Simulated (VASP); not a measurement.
# Hf31AsO63 (a cell with a defect) in VASP: single point with r2SCAN

Aim: the single point of Hf31AsO63 (a cell with a defect) with r2SCAN.

Program: VASP 6.6.1. These are calculated values, not measurements. Logs are shortened: lines on timing, memory, paths and dates and some standing lists are left out, and cuts for length are marked.

### 1 The cell of the first run

The cell holds a defect, 95 atoms: a = 10.589 Å, b = 11.438 Å, c = 10.203 Å, α = 90.00°, β = 90.00°, γ = 62.43°.

### 2 Single point, r2SCAN

POSCAR

```
Hf31AsO63
1.0
   10.5886410459      0.0000000000      0.0000000000
    5.2943205230     10.1394069561      0.0000000000
    0.0000000000      0.0000000000     10.2034546658
Hf O As
31 63 1
Direct
    0.1995500876      0.6322548609      0.1190471592
    0.4539123432      0.1324434446      0.1205731405
    0.1664834715      0.1322673834      0.3715395434
    0.4124829822      0.6378512325      0.3707001051
    0.0852577866      0.3647377729      0.1192306793
    0.3318338710      0.8688931898      0.1215972753
    0.0469260339      0.8697930395      0.3684118756
    0.3023845821      0.3620163705      0.3721051456
    0.1948094557      0.6339097671      0.6123470626
    0.4492008091      0.1363816804      0.6192516001
    0.1673636947      0.1322006192      0.8695952426
    0.4188185693      0.6390051719      0.8770161749
    0.0827770347      0.3653435758      0.6204219222
    0.3334647466      0.8674468193      0.6194900434
    0.0503032306      0.8659637173      0.8662523427
    0.3034981726      0.3641552180      0.8716176686
    0.7015735510      0.6296042545      0.1196342083
    0.9488093060      0.1334759911      0.1197856900
    0.6639594677      0.1395407103      0.3776700138
    0.9179845276      0.6306652300      0.3674188715
    0.5819664914      0.3671313794      0.1212416790
    0.8307781238      0.8695133542      0.1172529969
    0.5516406329      0.8672983082      0.3686703810
    0.8021619638      0.3608075805      0.3732151761
    0.7009956702      0.6360915861      0.6179288719
    0.9439525182      0.1355299668      0.6215506390
    0.6669586325      0.1369502311      0.8639016418
    0.9174415970      0.6316388733      0.8703212795
    0.8326019035      0.8671112341      0.6177428215
    0.5504960238      0.8689152330      0.8698573092
    0.8004925563      0.3611986381      0.8681231679
    0.1661802270      0.0350460363      0.1907637336
    0.4149430862      0.5370038143      0.1894857435
    0.0538094504      0.0318264888      0.4385987311
    0.2972365169      0.5360037888      0.4356328819
   -0.0031114518      0.7311378526      0.2413753800
    0.2500959267      0.2310016502      0.2462385438
    0.0199731644      0.7293970682      0.4912869485
    0.2646792202      0.2278479662      0.4964594064
    0.2473766414      0.7719292570      0.4946225416
    0.4877436307      0.2654329691      0.4901460516
    0.2282030045      0.7694949761      0.2444149760
    0.4813174132      0.2705538066      0.2439268162
    0.2009856294      0.4649562233      0.1880923210
    0.4498075404      0.9665209794      0.1921826576
    0.0852700699      0.4658249414      0.4423188425
    0.3350922091      0.9649076585      0.4418304527
    0.1657383045      0.0297784206      0.6949294503
    0.0503901916      0.0322990002      0.9419466788
    0.3037680074      0.5343594277      0.9367197531
   -0.0021655107      0.7285266925      0.7420572014
    0.2434823394      0.2338612100      0.7456210649
    0.0220420860      0.7305200877      0.9916505123
    0.2717632517      0.2288101796      0.9959078437
    0.2511554559      0.7708334354      0.9953957660
    0.5022496228      0.2688039272      0.9971698475
    0.2394860492      0.7516692156      0.7450898186
    0.4764942196      0.2529305139      0.7569972076
    0.2106582866      0.4646870495      0.6891415944
    0.4487877978      0.9669047776      0.6935465487
    0.0846689494      0.4650475084      0.9409906859
    0.3349024618      0.9652290250      0.9419968444
    0.6670355344      0.0330602762      0.1950473755
    0.9171626045      0.5311415281      0.1907905631
    0.5555657161      0.0279536377      0.4446468782
    0.8020476130      0.5310372727      0.4432709014
    0.4962430415      0.7326061418      0.2448576330
    0.7467141390      0.2322751185      0.2450703367
    0.5204507990      0.7327045593      0.4948175203
    0.7800757432      0.2205573808      0.4871635985
    0.7539897034      0.7655440808      0.4935184893
    1.0001037003      0.2684007959      0.4962173228
    0.7298975068      0.7657560010      0.2438568693
    0.9800118305      0.2680281954      0.2456942575
    0.6971064608      0.4672914265      0.1959496579
    0.9503544318      0.9658801034      0.1894872617
    0.5818831715      0.4698229579      0.4437356185
    0.8340740592      0.9640140347      0.4398304283
    0.6691665778      0.0317409093      0.6906221848
    0.9158826201      0.5331757745      0.6918262772
    0.5553613508      0.0293680810      0.9472772542
    0.8010959421      0.5313883184      0.9418399589
    0.4970266914      0.7322428072      0.7452484734
    0.7785709385      0.2103500493      0.7576421750
    0.5204559137      0.7307599619      0.9953788963
    0.7677688842      0.2357010206      1.0006859976
    0.7533075588      0.7662446087      0.9946928003
    1.0023017942      0.2666015414      0.9945866645
    0.7293516245      0.7689765545      0.7444190674
    0.9816732432      0.2723180088      0.7431432737
    0.6905142194      0.4736683205      0.6933943683
    0.9599303862      0.9557009364      0.6841155933
    0.5832854145      0.4654005286      0.9380468961
    0.8357426243      0.9651975283      0.9386844476
    0.5472040957      0.4288873432      0.6193716266
```

INCAR.step1

```
ALGO     = Normal         # electronic algorithm
EDIFF    = 1E-5           # SCF threshold, eV
ENCUT    = 580            # plane-wave cutoff, eV
GGA      = PE             # functional
GGA_COMPAT= False        
ISMEAR   = -1             # smearing method
LASPH    = True           # aspherical terms in the spheres
LCHARG   = False          # write CHGCAR
LREAL    = Auto         
LWAVE    = True           # write WAVECAR
NBANDS   = 400            # bands
NCORE    = 4            
NELECT   = 694.0        
NELM     = 120            # most SCF steps
PREC     = Accurate       # precision mode
SIGMA    = 0.01           # smearing width, eV
```

INCAR.step2

```
ALGO     = Normal         # electronic algorithm
EDIFF    = 1E-6           # SCF threshold, eV
ENCUT    = 580            # plane-wave cutoff, eV
GGA_COMPAT= False        
ISIF     = 2              # what is computed and relaxed
ISMEAR   = -1             # smearing method
ISTART   = 1            
LASPH    = True           # aspherical terms in the spheres
LCHARG   = True           # write CHGCAR
LELF     = True           # ELF
LMIXTAU  = True         
LREAL    = Auto         
LVHAR    = True         
LWAVE    = False          # write WAVECAR
METAGGA  = R2SCAN         # meta-GGA
NBANDS   = 400            # bands
NCORE    = 4            
NELECT   = 694.0        
NELM     = 120            # most SCF steps
PREC     = Accurate       # precision mode
SIGMA    = 0.01           # smearing width, eV
```

KPOINTS

```
k-points
0
Gamma
  1 1 1
```

Potentials or basis: VASP PAW PBE potentials, release 64 (Hf_pv, O, As).

The run is started by

```console
$ cat potpaw_PBE.64/Hf_pv/POTCAR potpaw_PBE.64/O/POTCAR potpaw_PBE.64/As/POTCAR > POTCAR
$ cp INCAR.step1 INCAR
$ mpirun -np 4 vasp_gam > vasp.out
$ cp INCAR.step2 INCAR
$ mpirun -np 4 vasp_gam > vasp.out
```

OUTCAR:

```text
EDIFF = 1E-6
   ENCUT = 580
   ISIF = 2
   ISMEAR = -1
   ISTART = 1
   LASPH = True
   LREAL = Auto
   METAGGA = R2SCAN
   NELECT = 694.0
   NELM = 120
   PREC = Accurate

 ion  position               nearest neighbor table
   1  0.200  0.632  0.119-  44 2.03  53 2.13  33 2.15  42 2.15  50 2.19  36 2.28  55 2.28  12 3.41
                             4 3.44  15 3.52   7 3.52   6 3.58  22 3.58  16 3.72  21 3.77   5 3.78
   2  0.454  0.132  0.121-  45 2.05  81 2.12  54 2.14  63 2.14  43 2.14  56 2.24  37 2.31  19 3.46
                            27 3.47  16 3.48   8 3.49  21 3.52   5 3.56  23 3.71  30 3.72  22 3.72
   3  0.166  0.132  0.372-  47 2.05  34 2.12  72 2.15  37 2.15  32 2.15  39 2.23  74 2.26  18 3.45
                            26 3.46  13 3.49   5 3.51  24 3.52   8 3.53  14 3.71   6 3.71   7 3.76
   4  0.412  0.638  0.371-  77 2.07  67 2.12  40 2.13  35 2.15  33 2.17  42 2.24  69 2.29  95 3.32
                             9 3.39   1 3.44  14 3.47   6 3.48   7 3.54  23 3.56  21 3.76   8 3.84
   5  0.085  0.365  0.119-  64 2.05  88 2.14  37 2.14  44 2.15  61 2.15  54 2.25  74 2.30  16 3.42
                             8 3.45  11 3.49   3 3.51  18 3.55   2 3.56  20 3.72  28 3.73   1 3.78
   6  0.332  0.869  0.122-  32 2.03  67 2.13  55 2.13  62 2.15  45 2.15  42 2.29  85 2.29  23 3.43
                            12 3.43  30 3.46   4 3.48   1 3.58  17 3.59   3 3.71  11 3.72  18 3.77
   7  0.047  0.870  0.368-  34 2.02  78 2.13  76 2.13  42 2.14  38 2.16  40 2.28  36 2.29  29 3.42
                            22 3.44   9 3.47   1 3.52   4 3.54  20 3.58  18 3.70  26 3.75   3 3.76
   8  0.302  0.362  0.372-  35 2.07  41 2.13  43 2.14  46 2.16  39 2.17  44 2.21  37 2.23  10 3.42
                            13 3.43   5 3.45  19 3.48   2 3.49   3 3.53   9 3.70   1 3.78  20 3.80
   9  0.195  0.634  0.612-  59 2.02  38 2.07  57 2.11  35 2.13  40 2.25  51 2.28  95 3.37   4 3.39
[... 93 lines left out ...]
  80  0.916  0.533  0.692-  13 2.05  28 2.15  25 2.16
  81  0.555  0.029  0.947-  30 2.02   2 2.12  27 2.23
  82  0.801  0.531  0.942-  31 2.09  17 2.14  28 2.16
  83  0.497  0.732  0.745-  12 2.11  14 2.14  30 2.28  25 2.32
  84  0.779  0.210  0.758-  27 2.05  26 2.08  31 2.16
  85  0.520  0.731  0.995-  17 2.14  30 2.17  12 2.18   6 2.29
  86  0.768  0.236  0.001-  18 2.11  31 2.11  21 2.21  27 2.34
  87  0.753  0.766  0.995-  28 2.13  22 2.13  17 2.27  30 2.30
  88  0.002  0.267  0.995-  11 2.13   5 2.14  18 2.25  31 2.29
  89  0.729  0.769  0.744-  25 2.12  30 2.13  28 2.28  29 2.29
  90  0.982  0.272  0.743-  31 2.13  26 2.17  13 2.21  11 2.28
  91  0.691  0.474  0.693-  95 1.96  25 2.06  31 2.19
  92  0.960  0.956  0.684-  26 2.08  15 2.12  29 2.14
  93  0.583  0.465  0.938-  12 2.04  31 2.16  21 2.18
  94  0.836  0.965  0.939-  27 2.09  22 2.14  15 2.15
  95  0.547  0.429  0.619-  77 1.93  91 1.96   4 3.32   9 3.37  12 3.39

  LATTYP: Found a base centered orthorhombic cell.
 ALAT       =    10.5886410459
 B/A-ratio  =     1.9151479235
 C/A-ratio  =     0.9636226803

  Lattice vectors:

 A1 = (   5.2943205229, -10.1394069561,   0.0000000000)
 A2 = (   5.2943205230,  10.1394069561,   0.0000000000)
 A3 = (   0.0000000000,   0.0000000000,  10.2034546658)

Analysis of symmetry for initial positions (statically):
[... 301 lines left out ...]
   EFERMI_NEDOS =   21; number of points for ismear=-14 and -15
   IALGO  =     38    algorithm
   IMIX   =      4    mixing-type and parameters
     AMIX     =   0.40;   BMIX     =  1.00
     AMIX_MAG =   1.60;   BMIX_MAG =  1.00
  volume/ion in A,a.u.               =      11.53        77.82
  Fermi-wavevector in a.u.,A,eV,Ry     =   1.406030  2.657012 26.897642  1.976921
  Thomas-Fermi vector in A             =   2.528432
   LORBIT       =      0    0 simple, 1 ext, 2 COOP (PROOUT), +10 PAW based schemes
   METAGGA = R2SCAN    functional components
   LHFCALC =     F    Hartree Fock is set to
   AEXX    =    0.0000 exact exchange contribution
   IVDW    =     0    specifies the selected vdW correction
   LEPSILON=     F    determine dielectric tensor
   LRPA    =     F    only Hartree local field effects (RPA)
 non-spin polarized calculation
  energy-cutoff  :      580.00
  volume of cell :     1095.47
 maximum number of plane-waves:     17348
 NGX is ok and might be reduce to    84
   NGX = 41   NGY = 45   NGZ = 41

 number of electron     694.0000010 magnetization

 Free energy of the ion-electron system (eV)
  ---------------------------------------------------
  ext. energy  EPLUGINS =         0.00000000
  ---------------------------------------------------
  free energy    TOTEN  =     -2143.60968471 eV

  energy without entropy =    -2143.60968471  energy(sigma->0) =    -2143.60968471

 E-fermi :   5.5266     XC(G=0): -12.2084

 val. band max:        5.2873714841   @ k =   0.0000   0.0000   0.0000
 cond. band min:       7.3052366735   @ k =   0.0000   0.0000   0.0000
 fundamental gap:      2.0178651894
 Fermi energy:         5.5266244487

 k-point     1 :       0.0000    0.0000    0.0000
  band No.  band energies     occupation
      1     -27.8412      2.00000
      2     -27.8080      2.00000
      3     -27.8033      2.00000
      4     -27.7947      2.00000
      5     -27.7853      2.00000
      6     -27.7776      2.00000
[... 351 lines left out ...]
    358       8.0987      0.00000
    359       8.1085      0.00000
 [bands above 359 left out]

------------------------ aborting loop because EDIFF is reached ----------------------------------------

  FORCE on cell =-STRESS in cart. coord.  units (eV):
  Direction    XX          YY          ZZ          XY          YZ          ZX
  --------------------------------------------------------------------------------------
  -------------------------------------------------------------------------------------
  Total      -49.7230639    -50.3835957    -47.9387572      0.1049159      0.5210018      0.7361885
  in kB      -72.7224404    -73.6885008    -70.1128037      0.1534447      0.7619909      1.0767121
  external PRESSURE =     -72.1745816 kB  Pullay stress =       0.0000000 kB

 VOLUME and BASIS-vectors are now :
 -----------------------------------------------------------------------------
  energy-cutoff  :      580.00
  volume of cell :     1095.47
      direct lattice vectors                 reciprocal lattice vectors
    10.588641046  0.000000000  0.000000000     0.094440825 -0.049312549  0.000000000
     5.294320523 10.139406956  0.000000000     0.000000000  0.098625098  0.000000000
     0.000000000  0.000000000 10.203454666     0.000000000  0.000000000  0.098006022

 POSITION                                       TOTAL-FORCE (eV/Angst)
 -----------------------------------------------------------------------------------
      5.46032      6.41069      1.21469         0.053954     -0.016954     -0.050645
      5.50751      1.34290      1.23026         0.095185     -0.046601     -0.095142
      2.46310      1.34111      3.79099        -0.069433     -0.031119     -0.038892
      7.74462      6.46743      3.78242        -0.075900     -0.024838     -0.154456
      2.83380      3.69822      1.21656         0.063123      0.029951     -0.079486
      8.11387      8.81006      1.24071         0.064278      0.070018     -0.071582
[... 87 lines left out ...]
     13.95944      9.78653      9.57782         0.046880     -0.002783      0.026695
      8.06481      4.34866      6.31973         0.308352      0.179115     -0.149522
 -----------------------------------------------------------------------------------
    total drift:                                0.002306     -0.013591      0.005390

  FREE ENERGIE OF THE ION-ELECTRON SYSTEM (eV)
  ---------------------------------------------------
  free  energy   TOTEN  =     -2143.6096847071 eV

  energy  without entropy=    -2143.6096847071  energy(sigma->0) =    -2143.60968471
```

It took 18 min on 4 MPI ranks of Intel Xeon Platinum 8375C at 2.90GHz (Ice Lake), shared host; peak memory 0.47 GiB.

Results:

| Item | Value |
| --- | --- |
| Free energy | -2143.6097 eV |
| Largest force | 0.387 eV/Å |

Forces on the atoms (eV/Å):
```
Hf   0.054 -0.017 -0.051
Hf   0.095 -0.047 -0.095
Hf  -0.069 -0.031 -0.039
Hf  -0.076 -0.025 -0.154
Hf   0.063  0.030 -0.079
Hf   0.064  0.070 -0.072
Hf  -0.070  0.087 -0.067
Hf   0.031 -0.052 -0.015
Hf  -0.196  0.097 -0.175
Hf   0.157  0.063 -0.055
Hf  -0.054 -0.012 -0.095
Hf   0.008  0.124  0.172
Hf  -0.009 -0.073 -0.061
Hf   0.102  0.112 -0.092
Hf  -0.128  0.071 -0.034
Hf  -0.031 -0.120 -0.121
Hf   0.091 -0.037 -0.066
Hf   0.047 -0.019 -0.080
Hf  -0.020  0.009 -0.001
Hf  -0.059 -0.023 -0.069
Hf   0.064 -0.068 -0.064
Hf   0.069  0.055 -0.060
Hf  -0.043  0.068 -0.069
Hf  -0.056 -0.062 -0.039
Hf   0.095 -0.028 -0.088
Hf  -0.092  0.044 -0.035
Hf  -0.058  0.006 -0.187
Hf  -0.061 -0.039 -0.081
Hf   0.082  0.081 -0.082
Hf  -0.041  0.081 -0.073
Hf  -0.080 -0.075 -0.088
O   -0.009 -0.069  0.011
O   -0.044 -0.034  0.005
O    0.031 -0.059 -0.040
O    0.040  0.019  0.052
O   -0.058  0.064  0.069
O   -0.055  0.107  0.070
O    0.096  0.049  0.091
O    0.028  0.096  0.045
O    0.079 -0.140  0.062
O   -0.218 -0.234 -0.193
O   -0.051 -0.093  0.082
O   -0.064 -0.068  0.041
O   -0.030  0.069 -0.021
O   -0.016  0.022  0.021
O    0.004  0.042  0.005
O    0.010  0.028  0.027
O    0.042 -0.061  0.022
O    0.015 -0.043 -0.003
O    0.034 -0.034  0.012
O   -0.050  0.071  0.065
O   -0.105  0.100  0.061
O    0.072  0.067  0.058
O    0.063  0.108  0.062
O    0.110 -0.131  0.033
O    0.045 -0.051  0.089
O   -0.035 -0.109  0.040
O   -0.240 -0.183  0.210
O   -0.012  0.113  0.011
O   -0.031 -0.002  0.030
O    0.016  0.051  0.017
O    0.018  0.031  0.017
O   -0.036 -0.059 -0.055
O   -0.011 -0.027  0.022
O   -0.043 -0.066 -0.018
O    0.015 -0.012  0.022
O   -0.091  0.090  0.080
O   -0.052  0.124  0.062
O    0.048  0.075  0.078
O    0.195 -0.033 -0.102
O    0.044 -0.110  0.085
O    0.053 -0.070  0.044
O   -0.084 -0.096  0.072
O   -0.070 -0.091  0.069
O   -0.005  0.052 -0.028
O   -0.018  0.045  0.024
O   -0.023  0.105  0.078
O    0.060  0.004  0.042
O    0.017 -0.078  0.010
O   -0.003 -0.019  0.013
O   -0.054 -0.062  0.013
O    0.016 -0.006  0.038
O   -0.084  0.091  0.090
O    0.129 -0.060  0.177
O    0.008  0.035  0.028
O    0.088  0.105  0.065
O    0.069 -0.088  0.051
O    0.067 -0.098  0.067
O   -0.085 -0.100  0.045
O   -0.048 -0.065  0.068
O    0.020  0.117 -0.043
O   -0.066  0.027  0.069
O    0.020  0.097  0.024
O    0.047 -0.003  0.027
As   0.308  0.179 -0.150
```

Caveat: the k points lie up to 0.67 Å⁻¹ apart; the cell carries a net charge on a neutralising background, which shifts energy and pressure; the cell is charged against a uniform background, so pressure and absolute levels hang on convention; the PAW data sets were made with another functional, which shifts forces and pressure a little; spin-orbit coupling is left out, which moves the levels of the heavy elements.
